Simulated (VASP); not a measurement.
# NbRu (P4/mmm) in VASP: notebook

The runs below take NbRu through equation of state, band structure, with PBE, LDA.

All numbers are computed with VASP 6.6.1; they aren't measurements. Logs are shortened: lines on timing, memory, paths and dates and some standing lists are left out, and cuts for length are marked.

### Step 1. The structure

The structure is tetragonal, space group P4/mmm (No. 123). The conventional cell has a = 3.000 Å, b = 3.000 Å, c = 3.380 Å, α = 90.00°, β = 90.00°, γ = 90.00°. Ru (site symmetry 4/mmm) has 8 Nb at 2.71 Å and 4 Ru at 3.00 Å as nearest neighbours. Nb (site symmetry 4/mmm) is surrounded by 8 Ru at 2.71 Å and 4 Nb at 3.00 Å.

### Step 2. Equation of state, PBE, 14.75 Å³/atom

INCAR reads:

```
  PREC = Accurate
  ENCUT = 900
  EDIFF = 1E-8
  ISMEAR = -1
  SIGMA = 0.05
  LREAL = F
  LASPH = T
  NELM = 100
  ALGO = Normal
  ISIF = 2
  LWAVE = F
  LCHARG = F
  GGA = PE
  ADDGRID = F
```

KPOINTS reads:

```
Automatic mesh
0
Gamma
  19 19 17
```

POSCAR reads:

```
NbRu
1.0
    2.9696948977      0.0000000000      0.0000000000
    0.0000000000      2.9696948977      0.0000000000
    0.0000000000      0.0000000000      3.3458562515
Ru Nb
1 1
Direct
    0.5000000000      0.5000000000      0.5000000000
    0.0000000000      0.0000000000      0.0000000000
```

Potentials or basis: VASP PAW PBE potentials, release 64 (Ru, Nb_pv).

On the command line:

```console
$ cat potpaw_PBE.64/Ru/POTCAR potpaw_PBE.64/Nb_pv/POTCAR > POTCAR
$ mpirun -np 1 vasp_std > vasp.out
```

OUTCAR:

```text
PREC = Accurate
   ENCUT = 900
   EDIFF = 1E-8
   ISMEAR = -1
   LREAL = F
   LASPH = T
   NELM = 100
   ISIF = 2
   GGA = PE

 ion  position               nearest neighbor table
   1  0.500  0.500  0.500-   2 2.68   2 2.68   2 2.68   2 2.68   2 2.68   2 2.68   2 2.68   2 2.68

   2  0.000  0.000  0.000-   1 2.68   1 2.68   1 2.68   1 2.68   1 2.68   1 2.68   1 2.68   1 2.68

  LATTYP: Found a simple tetragonal cell.
 ALAT       =     2.9696948977
 C/A-ratio  =     1.1266666667

  Lattice vectors:

 A1 = (   2.9696948977,   0.0000000000,   0.0000000000)
 A2 = (   0.0000000000,   2.9696948977,   0.0000000000)
 A3 = (   0.0000000000,   0.0000000000,   3.3458562515)

Analysis of symmetry for initial positions (statically):
=====================================================================
 Subroutine PRICEL returns:
 Original cell was already a primitive cell.

 Routine SETGRP: Setting up the symmetry group for a
 simple tetragonal supercell.

 Subroutine GETGRP returns: Found 16 space group operations
 (whereof 16 operations were pure point group operations)
 out of a pool of 16 trial point group operations.

The static configuration has the point symmetry D_4h.

Analysis of symmetry for dynamics (positions and initial velocities):
=====================================================================
 Subroutine PRICEL returns:
 Original cell was already a primitive cell.

 Routine SETGRP: Setting up the symmetry group for a
 simple tetragonal supercell.

 Subroutine GETGRP returns: Found 16 space group operations
 (whereof 16 operations were pure point group operations)
 out of a pool of 16 trial point group operations.

The dynamic configuration has the point symmetry D_4h.

 Subroutine INISYM returns: Found 16 space group operations
 (whereof 16 operations are pure point group operations),
 and found     1 'primitive' translations

----------------------------------------------------------------------------------------

                                     Primitive cell

  volume of cell :      29.5074

  direct lattice vectors                    reciprocal lattice vectors
     2.969694898  0.000000000  0.000000000     0.336734929  0.000000000  0.000000000
     0.000000000  2.969694898  0.000000000     0.000000000  0.336734929  0.000000000
     0.000000000  0.000000000  3.345856251     0.000000000  0.000000000  0.298877156

  length of vectors
     2.969694898  2.969694898  3.345856251     0.336734929  0.336734929  0.298877156

  position of ions in fractional coordinates (direct lattice)
     0.500000000  0.500000000  0.500000000
     0.000000000  0.000000000  0.000000000

  ion indices of the primitive-cell ions
   primitive index   ion index
                 1           1
                 2           2

----------------------------------------------------------------------------------------

 KPOINTS: Automatic mesh

Automatic generation of k-mesh.
 Grid dimensions read from file:
 generate k-points for:   19   19   17

 Generating k-lattice:

  Cartesian coordinates                     Fractional coordinates (reciprocal lattice)
     0.017722891  0.000000000  0.000000000     0.052631579  0.000000000  0.000000000
     0.000000000  0.017722891  0.000000000     0.000000000  0.052631579  0.000000000
     0.000000000  0.000000000  0.017581009     0.000000000  0.000000000  0.058823529

  Length of vectors
     0.017722891  0.017722891  0.017581009

  Shift w.r.t. Gamma in fractional coordinates (k-lattice)
     0.000000000  0.000000000  0.000000000

 Subroutine IBZKPT returns following result:
 ===========================================

 Found    495 irreducible k-points:

 Following reciprocal coordinates:
            Coordinates               Weight
  0.000000  0.000000  0.000000      1.000000
  0.052632  0.000000  0.000000      4.000000
  0.105263  0.000000  0.000000      4.000000
  0.157895  0.000000  0.000000      4.000000
  0.210526  0.000000  0.000000      4.000000
  0.263158  0.000000  0.000000      4.000000
[... 16 lines left out ...]
  0.263158  0.105263  0.000000      8.000000
  0.315789  0.105263  0.000000      8.000000
 [... further k-points ...]
   k-points           NKPTS =    495   k-points in BZ     NKDIM =    495   number of bands    NBANDS=     13
   number of dos      NEDOS =    301   number of ions     NIONS =      2
   total plane-waves  NPLWV =  32400
   dimension x,y,z NGX =    30 NGY =   30 NGZ =   36
   dimension x,y,z NGXF=    60 NGYF=   60 NGZF=   72
   ions per type =               1   1
   NGX,Y,Z   is equivalent  to a cutoff of  16.79, 16.79, 17.89 a.u.
   NGXF,Y,Z  is equivalent  to a cutoff of  33.59, 33.59, 35.77 a.u.
 SYSTEM =  unknown system
   PREC   = accura    normal or accurate (medium, high low for compatibility)
   ISTART =      0    job   : 0-new  1-cont  2-samecut
   ICHARG =      2    charge: 1-file 2-atom 10-const
   ISPIN  =      1    spin polarized calculation?
   LNONCOLLINEAR =      F non collinear calculations
   LSORBIT =      F    spin-orbit coupling
   LASPH  =      T    aspherical Exc in radial PAW
   ENCUT  =  900.0 eV  66.15 Ry    8.13 a.u.   7.26  7.26  8.18*2*pi/ulx,y,z
   NELM   =    100;   NELMIN=  2; NELMDL= -5     # of ELM steps
   EDIFF  = 0.1E-07   stopping-criterion for ELM
   LREAL  =      F    real-space projection
   EDIFFG = 0.1E-06   stopping-criterion for IOM
   NSW    =      0    number of steps for IOM
   IBRION =     -1    ionic relax: 0-MD 1-quasi-New 2-CG
   NFREE  =      0    steps in history (QN), initial steepest desc. (CG)
   ISIF   =      2    stress and relaxation
   ISYM   =      2    0-nonsym 1-usesym 2-fastsym
   POTIM  = 0.5000    time-step for ionic-motion
   TEBEG  =    0.0;   TEEND  =   0.0 temperature during run
   PSTRESS=    0.0 pullay stress
   NELECT =      19.0000    total number of electrons
   NUPDOWN=      -1.0000    fix difference up-down
   EMIN   =  10.00;   EMAX   =-10.00  energy-range for DOS
   EFERMI =   0.00;   METHOD = LEGACY
   ISMEAR =    -1;   SIGMA  =   0.05  broadening in eV -4-tet -1-fermi 0-gaus
   EFERMI_NEDOS =   21; number of points for ismear=-14 and -15
   IALGO  =     38    algorithm
   IMIX   =      4    mixing-type and parameters
     AMIX     =   0.40;   BMIX     =  1.00
     AMIX_MAG =   1.60;   BMIX_MAG =  1.00
  volume/ion in A,a.u.               =      14.75        99.56
  Fermi-wavevector in a.u.,A,eV,Ry     =   1.413673  2.671455 27.190864  1.998472
  Thomas-Fermi vector in A             =   2.535295
   LORBIT       =      0    0 simple, 1 ext, 2 COOP (PROOUT), +10 PAW based schemes
   GGA     = PE    functional components
   LHFCALC =     F    Hartree Fock is set to
   AEXX    =    0.0000 exact exchange contribution
   IVDW    =     0    specifies the selected vdW correction
   LEPSILON=     F    determine dielectric tensor
   LRPA    =     F    only Hartree local field effects (RPA)
 non-spin polarized calculation
  energy-cutoff  :      900.00
  volume of cell :       29.51
 maximum number of plane-waves:      1829
 NGX is ok and might be reduce to    30
   NGX = 15   NGY = 15   NGZ = 17

 number of electron      19.0000000 magnetization

 Free energy of the ion-electron system (eV)
  ---------------------------------------------------
  ext. energy  EPLUGINS =         0.00000000
  ---------------------------------------------------
  free energy    TOTEN  =       -19.48071959 eV

  energy without entropy =      -19.46245402  energy(sigma->0) =      -19.47158681

 E-fermi :   9.6515     XC(G=0): -13.4182

 val. band max:        9.6509218997   @ k =   0.4211   0.1053   0.2353
 cond. band min:       9.6539956628   @ k =   0.4211   0.1579   0.4118
 fundamental gap:      0.0030737631
 Fermi energy:         9.6515371431

 k-point     1 :       0.0000    0.0000    0.0000
  band No.  band energies     occupation
      1     -21.6257      2.00000
      2     -21.4006      2.00000
      3     -21.4006      2.00000
      4       2.0294      2.00000
      5       3.4640      2.00000
      6       3.7389      2.00000
      7       7.1834      2.00000
      8       7.1834      2.00000
      9       8.2485      2.00000
     10       9.8886      0.01729
     11      11.4371      0.00000
     12      13.6206      0.00000
     13      13.8335      0.00000

 k-point     2 :       0.0526    0.0000    0.0000
  band No.  band energies     occupation
      1     -21.6248      2.00000
      2     -21.4212      2.00000
      3     -21.3994      2.00000
      4       2.1003      2.00000
      5       3.5101      2.00000
      6       3.7929      2.00000
      7       7.1690      2.00000
      8       7.2093      2.00000
      9       8.2287      2.00000
     10       9.9070      0.01202
     11      11.3930      0.00000
     12      13.4567      0.00000
     13      13.4938      0.00000

 k-point     3 :       0.1053    0.0000    0.0000
  band No.  band energies     occupation
      1     -21.6222      2.00000
      2     -21.4804      2.00000
      3     -21.3959      2.00000
      4       2.3088      2.00000
      5       3.6386      2.00000
      6       3.9587      2.00000
      7       7.1295      2.00000
      8       7.2859      2.00000
      9       8.1734      2.00000
     10       9.9389      0.00637
     11      11.2877      0.00000
     12      12.7663      0.00000
     13      13.0292      0.00000
[... 305 lines left out ...]
 k-point    23 :       0.2632    0.1053    0.0000
  band No.  band energies     occupation
      1     -21.7910      2.00000
      2     -21.6008      2.00000
      3     -21.4504      2.00000
      4       3.7667      2.00000
      5       4.5362      2.00000
      6       5.1630      2.00000
      7       6.5557      2.00000
      8       7.7167      2.00000
      9       7.9799      2.00000
     10       9.6765      0.75535
     11      10.1448      0.00010
     12      10.9619      0.00000
     13      11.4281      0.00000

 k-point    24 :       0.3158    0.1053    0.0000
  band No.  band energies     occupation
      1     -21.9028      2.00000
      2     -21.5945      2.00000
      3     -21.4419      2.00000
      4       4.2639      2.00000
      5       4.8556      2.00000
      6       5.5280      2.00000
      7       6.5276      2.00000
      8       7.5960      2.00000
      9       7.9311      2.00000
     10       9.3171      1.99752
     11       9.8905      0.01666
     12      10.5956      0.00000
     13      11.7300      0.00000

 [... further k-points ...]
[... 5 lines left out ...]
  --------------------------------------------------------------------------------------
  -------------------------------------------------------------------------------------
  Total        4.6418585      4.6418585      4.3902824      0.0000000      0.0000000      0.0000000
  in kB      252.0411989    252.0411989    238.3812510      0.0000000      0.0000000      0.0000000
  external PRESSURE =     247.4878829 kB  Pullay stress =       0.0000000 kB

 VOLUME and BASIS-vectors are now :
 -----------------------------------------------------------------------------
  energy-cutoff  :      900.00
  volume of cell :       29.51
      direct lattice vectors                 reciprocal lattice vectors
     2.969694898  0.000000000  0.000000000     0.336734929  0.000000000  0.000000000
     0.000000000  2.969694898  0.000000000     0.000000000  0.336734929  0.000000000
     0.000000000  0.000000000  3.345856251     0.000000000  0.000000000  0.298877156

 POSITION                                       TOTAL-FORCE (eV/Angst)
 -----------------------------------------------------------------------------------
      1.48485      1.48485      1.67293         0.000000      0.000000      0.000000
      0.00000      0.00000      0.00000         0.000000      0.000000      0.000000
 -----------------------------------------------------------------------------------
    total drift:                                0.000000     -0.000000      0.000000

  FREE ENERGIE OF THE ION-ELECTRON SYSTEM (eV)
  ---------------------------------------------------
  free  energy   TOTEN  =       -19.4807195936 eV

  energy  without entropy=      -19.4624540241  energy(sigma->0) =      -19.47158681
```

Run time: 9.2 min. Hardware: 1 thread of Intel Xeon Platinum 8488C (Sapphire Rapids), shared host; peak memory 0.62 GiB.

Results:

- Free energy: -19.4807 eV
- Pressure: 24.7 GPa
- Band gap on the k mesh: none (metal or under the smearing width)

### Step 3. Equation of state, PBE, 15.67 Å³/atom

INCAR is that of step 2.

KPOINTS is that of step 2.

POSCAR reads:

```
NbRu
1.0
    3.0297049021      0.0000000000      0.0000000000
    0.0000000000      3.0297049021      0.0000000000
    0.0000000000      0.0000000000      3.4134675231
Ru Nb
1 1
Direct
    0.5000000000      0.5000000000      0.5000000000
    0.0000000000      0.0000000000      0.0000000000
```

Potentials or basis: VASP PAW PBE potentials, release 64 (Ru, Nb_pv).

On the command line:

```console
$ cat potpaw_PBE.64/Ru/POTCAR potpaw_PBE.64/Nb_pv/POTCAR > POTCAR
$ mpirun -np 1 vasp_std > vasp.out
```

Wall time 7.2 min (1 thread of Intel Xeon Platinum 8488C (Sapphire Rapids), shared host); peak memory 0.65 GiB.

Results (log left out):

```
Free energy            : -19.6539 eV
Pressure               : 6.6 GPa
Band gap on the k mesh : none (metal or under the smearing width)
```

### Step 4. Equation of state, PBE, 14.75 Å³/atom

INCAR reads:

```
  PREC = Accurate
  ENCUT = 220
  EDIFF = 1E-6
  ISMEAR = -1
  SIGMA = 0.15
  LREAL = F
  LASPH = T
  NELM = 100
  ALGO = Normal
  ISIF = 2
  LWAVE = F
  LCHARG = F
  GGA = PE
  ADDGRID = F
```

KPOINTS reads:

```
Automatic mesh
0
Gamma
  5 5 5
```

POSCAR reads:

```
NbRu
1.0
    2.9696948977      0.0000000000      0.0000000000
    0.0000000000      2.9696948977      0.0000000000
    0.0000000000      0.0000000000      3.3458562515
Ru Nb
1 1
Direct
    0.5000000000      0.5000000000      0.5000000000
    0.0000000000      0.0000000000      0.0000000000
```

On the command line:

```console
$ cat potpaw_PBE.64/Ru/POTCAR potpaw_PBE.64/Nb_pv/POTCAR > POTCAR
$ mpirun -np 1 vasp_std > vasp.out
```

Wall time 4 s (1 thread of Intel Xeon Platinum 8488C (Sapphire Rapids), shared host); peak memory 0.11 GiB.

The run converged, but some of its settings lie outside the range that counts as converged, so its numbers aren't taken as properties of the crystal.

Results:

* Free energy: -19.5499 eV
* Band gap on the k mesh: none (metal or under the smearing width)

Caveat: the k mesh is coarse (spacing up to 0.42 Å⁻¹), so the values aren't converged; the cutoff is under 1.25 times the usual one of these potentials, so pressure, stress and relaxed cells hold a basis-set (Pulay) error.

### Step 5. Equation of state, PBE, 15.67 Å³/atom

INCAR is that of step 4.

KPOINTS is that of step 4.

POSCAR reads:

```
NbRu
1.0
    3.0297049021      0.0000000000      0.0000000000
    0.0000000000      3.0297049021      0.0000000000
    0.0000000000      0.0000000000      3.4134675231
Ru Nb
1 1
Direct
    0.5000000000      0.5000000000      0.5000000000
    0.0000000000      0.0000000000      0.0000000000
```

On the command line:

```console
$ cat potpaw_PBE.64/Ru/POTCAR potpaw_PBE.64/Nb_pv/POTCAR > POTCAR
$ mpirun -np 1 vasp_std > vasp.out
```

It took 3.1 s on 1 thread of Intel Xeon Platinum 8488C (Sapphire Rapids), shared host; peak memory 0.11 GiB.

The run converged, but some of its settings lie outside the range that counts as converged, so its numbers aren't taken as properties of the crystal.

Results:

```yaml
Free_energy: -19.7217 eV
Band_gap_on_the_k_mesh: none (metal or under the smearing width)
```

Caveat: the k mesh is coarse (spacing up to 0.41 Å⁻¹), so the values aren't converged; the cutoff is under 1.25 times the usual one of these potentials, so pressure, stress and relaxed cells hold a basis-set (Pulay) error.

### Step 6. Equation of state, PBE, 14.75 Å³/atom

Edit INCAR of step 5 so:

```diff
@@ -1,3 +1,3 @@
   PREC = Accurate
-  ENCUT = 220
+  ENCUT = 340
   EDIFF = 1E-6
```

KPOINTS is that of step 5.

POSCAR reads:

```
NbRu
1.0
    2.9696948977      0.0000000000      0.0000000000
    0.0000000000      2.9696948977      0.0000000000
    0.0000000000      0.0000000000      3.3458562515
Ru Nb
1 1
Direct
    0.5000000000      0.5000000000      0.5000000000
    0.0000000000      0.0000000000      0.0000000000
```

Potentials or basis: VASP PAW PBE potentials, release 64 (Ru, Nb_pv).

On the command line:

```console
$ cat potpaw_PBE.64/Ru/POTCAR potpaw_PBE.64/Nb_pv/POTCAR > POTCAR
$ mpirun -np 1 vasp_std > vasp.out
```

Wall time 4.2 s (1 thread of Intel Xeon Platinum 8488C (Sapphire Rapids), shared host); peak memory 0.12 GiB.

The run converged, but some of its settings lie outside the range that counts as converged, so its numbers aren't taken as properties of the crystal.

Results:

```yaml
Free_energy: -19.5686 eV
Pressure: 24.6 GPa
Band_gap_on_the_k_mesh: none (metal or under the smearing width)
```

Caveat: the k mesh is coarse (spacing up to 0.42 Å⁻¹), so the values aren't converged.

### Step 7. Equation of state, PBE, 15.67 Å³/atom

INCAR is that of step 6.

KPOINTS is that of step 6.

POSCAR reads:

```
NbRu
1.0
    3.0297049021      0.0000000000      0.0000000000
    0.0000000000      3.0297049021      0.0000000000
    0.0000000000      0.0000000000      3.4134675231
Ru Nb
1 1
Direct
    0.5000000000      0.5000000000      0.5000000000
    0.0000000000      0.0000000000      0.0000000000
```

On the command line:

```console
$ cat potpaw_PBE.64/Ru/POTCAR potpaw_PBE.64/Nb_pv/POTCAR > POTCAR
$ mpirun -np 1 vasp_std > vasp.out
```

Wall time 4.5 s (1 thread of Intel Xeon Platinum 8488C (Sapphire Rapids), shared host); peak memory 0.12 GiB.

The run converged, but some of its settings lie outside the range that counts as converged, so its numbers aren't taken as properties of the crystal.

Results:

```
Free energy            : -19.7441 eV
Pressure               : 6.4 GPa
Band gap on the k mesh : none (metal or under the smearing width)
```

Caveat: the k mesh is coarse (spacing up to 0.41 Å⁻¹), so the values aren't converged.

### Step 8. Equation of state, PBE, 14.75 Å³/atom

Edit INCAR of step 7 so:

```diff
@@ -1,3 +1,3 @@
   PREC = Accurate
-  ENCUT = 340
+  ENCUT = 400
   EDIFF = 1E-6
```

KPOINTS is that of step 7.

POSCAR reads:

```
NbRu
1.0
    2.9696948977      0.0000000000      0.0000000000
    0.0000000000      2.9696948977      0.0000000000
    0.0000000000      0.0000000000      3.3458562515
Ru Nb
1 1
Direct
    0.5000000000      0.5000000000      0.5000000000
    0.0000000000      0.0000000000      0.0000000000
```

On the command line:

```console
$ cat potpaw_PBE.64/Ru/POTCAR potpaw_PBE.64/Nb_pv/POTCAR > POTCAR
$ mpirun -np 1 vasp_std > vasp.out
```

Run time: 4.8 s. Hardware: 1 thread of Intel Xeon Platinum 8488C (Sapphire Rapids), shared host; peak memory 0.12 GiB.

The run converged, but some of its settings lie outside the range that counts as converged, so its numbers aren't taken as properties of the crystal.

What came out:

```yaml
Free_energy: -19.5705 eV
Pressure: 24.9 GPa
Band_gap_on_the_k_mesh: none (metal or under the smearing width)
```

Caveat: the k mesh is coarse (spacing up to 0.42 Å⁻¹), so the values aren't converged.

### Step 9. Equation of state, PBE, 15.67 Å³/atom

INCAR is that of step 8.

KPOINTS is that of step 8.

POSCAR reads:

```
NbRu
1.0
    3.0297049021      0.0000000000      0.0000000000
    0.0000000000      3.0297049021      0.0000000000
    0.0000000000      0.0000000000      3.4134675231
Ru Nb
1 1
Direct
    0.5000000000      0.5000000000      0.5000000000
    0.0000000000      0.0000000000      0.0000000000
```

Potentials or basis: VASP PAW PBE potentials, release 64 (Ru, Nb_pv).

On the command line:

```console
$ cat potpaw_PBE.64/Ru/POTCAR potpaw_PBE.64/Nb_pv/POTCAR > POTCAR
$ mpirun -np 1 vasp_std > vasp.out
```

Run time: 4.6 s. Hardware: 1 thread of Intel Xeon Platinum 8488C (Sapphire Rapids), shared host; peak memory 0.13 GiB.

These settings aren't checked as converged: the numbers below hold their error.

What came out:

```
Free energy            : -19.7462 eV
Pressure               : 6.8 GPa
Band gap on the k mesh : none (metal or under the smearing width)
```

Caveat: the k mesh is coarse (spacing up to 0.41 Å⁻¹), so the values aren't converged.

(Part 1 of 7 ends here.)
